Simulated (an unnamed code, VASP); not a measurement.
# ZnSe (Stilleite): VASP beside the unnamed code, part 2 of 2

Aim: how closely do two programs agree when they are given the same cell, functional and k mesh? The cell is taken from a series of runs on this material, whose earlier steps may have relaxed, scaled, displaced or heated it; both programs get it as it stands.

VASP 6.6.1 and the unnamed code.

So far. Step 5 (unnamed code: single point, LDA, pair 2): The run ends at a pressure of 5.10 GPa. Step 6 (VASP: single point, LDA, pair 2): The run ends at a pressure of 5.53 GPa.

## 7. Comparison

What differs besides the data sets and the points named for the pairs above, as far as they apply: the data sets hold 28 valence electrons in the unnamed code (on its PAW soft_1 files) and 18 in VASP. Total energies have different zeros and are not compared.

Compared:

```csv
quantity,unnamed code,VASP,difference
pressure (GPa),5.10,5.53,-0.42
gap on the k mesh (eV),1.510,1.560,-0.050
```

A gap on the mesh is an upper bound, since the band edges may lie between its points.

## 8. The unnamed code: single point, LDA, pair 3

With cell and atoms fixed, the geometry can't cause a difference; cores, projectors, grids and the points listed under the comparison can. The cell compared in this pair holds 39.69 Å³, against 40.55 Å³ for the pair before.

The cell is taken from a series of runs on this material, whose earlier steps may have relaxed, scaled, displaced or heated it; both programs get it as it stands.

input.yaml reads:

```yaml
crystal:
  lattice:
    - [0.0, 2.7073716165, 2.7073716165]
    - [2.7073716165, 0.0, 2.7073716165]
    - [2.7073716165, 2.7073716165, 0.0]
  atoms:
    - { symbol: Zn, position: [0.0, 0.0, 0.0] }
    - { symbol: Se, position: [0.75, 0.75, 0.75] }
kpoints:
  mp_grid: { grid: [12, 12, 12] }
hamiltonian:
  xc: lda
  pseudopotentials: { kind: paw, paw: { folder: soft_1 }, xc_functional: pbe }
scf:
  occupations: { method: gaussian, width: 0.02 }
output:
  forces: true
  stress: true
  eigenvalues: true
```

Command:

```bash
> dft run input.yaml --threads 4 --pin off --max-ram 10240MiB --backend cpu --events-out ev --progress --plain --runs-dir out
```

Numbers of over 12 decimals in the logs are rounded to 6 here.

Log:

```text
[...]
Crystal: 2 atoms, lattice volume = 39.689 Å³
Basis set: ecut = 420 eV, 749 PW (Γ)
Bands: 18, of which v1, the nominal top of the filled ones, is band 14 counted from 1 (13 counted from 0)
Symmetry: 24 space group operations
[...]
k-points: 72 of 1728 (time reversal used)
[...]
--- Band table (eV; the first three rows and the last of 72) ---
  k-point 0: bands = [... 10 lower, 1.4491, 8.2049, 8.2049, 8.2049, 9.8088, 13.8534, 13.8534, 13.8534]
  k-point 1: bands = [... 10 lower, 1.4478, 7.3852, 8.1118, 8.1118, 10.4283, 13.8220, 14.0011, 14.0011]
  k-point 2: bands = [... 10 lower, 1.4460, 6.0518, 7.8779, 7.8779, 11.0258, 14.1130, 14.3334, 14.3334]
  k-point 71: bands = [... 10 lower, 1.8761, 2.7446, 4.7988, 4.8032, 13.5455, 14.2707, 15.3120, 15.7465]
[key lines of the parts left out:]
SCF converged after 8 iterations
Free energy (F): -8630.789489 eV
Fermi energy:    9.006989 eV
P = ⅓ Tr σ = 7.2237 GPa (72.237 kbar)
```

Run time: 2.4 s. Hardware: 4 threads of Intel Xeon at 2.70GHz, shared host; peak memory 0.41 GiB.

The run ends at a pressure of 7.22 GPa.

## 9. VASP: single point, LDA, pair 3

The same cell, functional (in two slightly different forms), mesh and smearing now go to VASP, with its own data sets.

INCAR reads:

```
SYSTEM = ZnSe
PREC = Accurate
ENCUT = 500
EDIFF = 1E-06
NELM = 120
ISMEAR = 0
SIGMA = 0.02
LREAL = .FALSE.
ALGO = Normal
GGA = PW92
NBANDS = 15
LORBIT = 11
LWAVE = .FALSE.
LCHARG = .FALSE.
ISIF = 2
LASPH = .TRUE.
GGA_COMPAT = .FALSE.
EFERMI = MIDGAP
```

POSCAR reads:

```
ZnSe
1.0
    0.0000000000      2.7073716165      2.7073716165
    2.7073716165      0.0000000000      2.7073716165
    2.7073716165      2.7073716165      0.0000000000
Zn Se
1 1
Direct
    0.0000000000      0.0000000000      0.0000000000
    0.7500000000      0.7500000000      0.7500000000
```

KPOINTS reads:

```
Automatic mesh
0
Gamma
12 12 12
0 0 0
```

Potentials, in the order of the species: Zn and Se (LDA family, release 64).

Command:

```bash
> mpirun -np 1 vasp_std
```

Log:

```text
[... set-up lines as in an earlier step ...]
 entering main loop
       N       E                     dE             d eps       ncg     rms          rms(c)
DAV:   1     0.856300991289E+02    0.85630E+02   -0.88940E+03  2160   0.142E+03
DAV:   2    -0.227787257852E+01   -0.87908E+02   -0.83301E+02  2349   0.260E+02
DAV:   3    -0.757475599527E+01   -0.52969E+01   -0.52750E+01  2643   0.642E+01
DAV:   4    -0.761842213797E+01   -0.43666E-01   -0.43659E-01  2524   0.615E+00
[...]
DAV:  10    -0.728817847081E+01   -0.13139E-04   -0.16046E-04  3020   0.153E-01    0.232E-02
DAV:  11    -0.728817109367E+01    0.73771E-05   -0.16387E-05  3233   0.711E-02    0.728E-03
DAV:  12    -0.728817092710E+01    0.16658E-06   -0.31975E-06  2538   0.159E-02
   1 F= -.72881709E+01 E0= -.72881709E+01  d E =0.000000E+00
```

Parts of OUTCAR (step 9):

```text
  Total        1.9015110      1.9015110      1.9015110     -0.0000000     -0.0000000      0.0000000
  in kB       76.7601488     76.7601488     76.7601488     -0.0000000     -0.0000000      0.0000000
  external PRESSURE =      76.7601488 kB  Pullay stress =       0.0000000 kB

 POSITION                                       TOTAL-FORCE (eV/Angst)
 -----------------------------------------------------------------------------------
      0.00000      0.00000      0.00000         0.000000      0.000000      0.000000
      4.06106      4.06106      4.06106        -0.000000     -0.000000     -0.000000
 -----------------------------------------------------------------------------------
    total drift:                               -0.000000     -0.000000     -0.000000

  FREE ENERGIE OF THE ION-ELECTRON SYSTEM (eV)
  ---------------------------------------------------
  free  energy   TOTEN  =        -7.2881709271 eV

  energy  without entropy=       -7.2881709271  energy(sigma->0) =       -7.28817093

[... 1 part as in an earlier step ...]

[... 2 further parts left out ...]
[key lines of the parts left out:]
E-fermi :   3.6441
```

The run ends at a pressure of 7.68 GPa.

## 10. Side by side

What differs besides the data sets and the points named for the pairs above, as far as they apply: the data sets hold 28 valence electrons in the unnamed code (on its PAW soft_1 files) and 18 in VASP. Total energies have different zeros and are not compared.

Compared:

```csv
quantity,unnamed code,VASP,difference
pressure (GPa),7.22,7.68,-0.45
gap on the k mesh (eV),1.604,1.656,-0.052
```

A gap on the mesh is an upper bound, since the band edges may lie between its points.

## 11. Results

| Quantity | Value |
| --- | --- |
| difference in gap on the k mesh (single point, LDA, pair 1) | -0.054 eV |
| difference in gap on the k mesh (single point, LDA, pair 2) | -0.050 eV |
| difference in gap on the k mesh (single point, LDA, pair 3) | -0.052 eV |

What this shows: The difference in gap on the k mesh is -0.054 eV (single point, LDA, pair 1), within the 0.08 eV picked in this series as the mark of a large difference. The data sets hold unlike numbers of valence electrons (28 in the unnamed code and 18 in VASP), so part of the differences may come from the potentials. 5 further pairs of this series are not shown here. How closely two codes agree says nothing of how well the functional describes the real material.

[Lines on the potential files, build, host, timing and source positions are cut from VASP's logs without a mark.]

[Logs are printed without paths, hosts, clocks, repeated set-up lines and the standing remarks that a program may print on its own settings, such as how far it seeks lower states.]

[Hosts, paths, dates, database ids (printed as entryN), source tags and the programs' standing remarks are cut or masked in the printed files.]

[VASP runs that did not converge can be left out without a line of their own.]
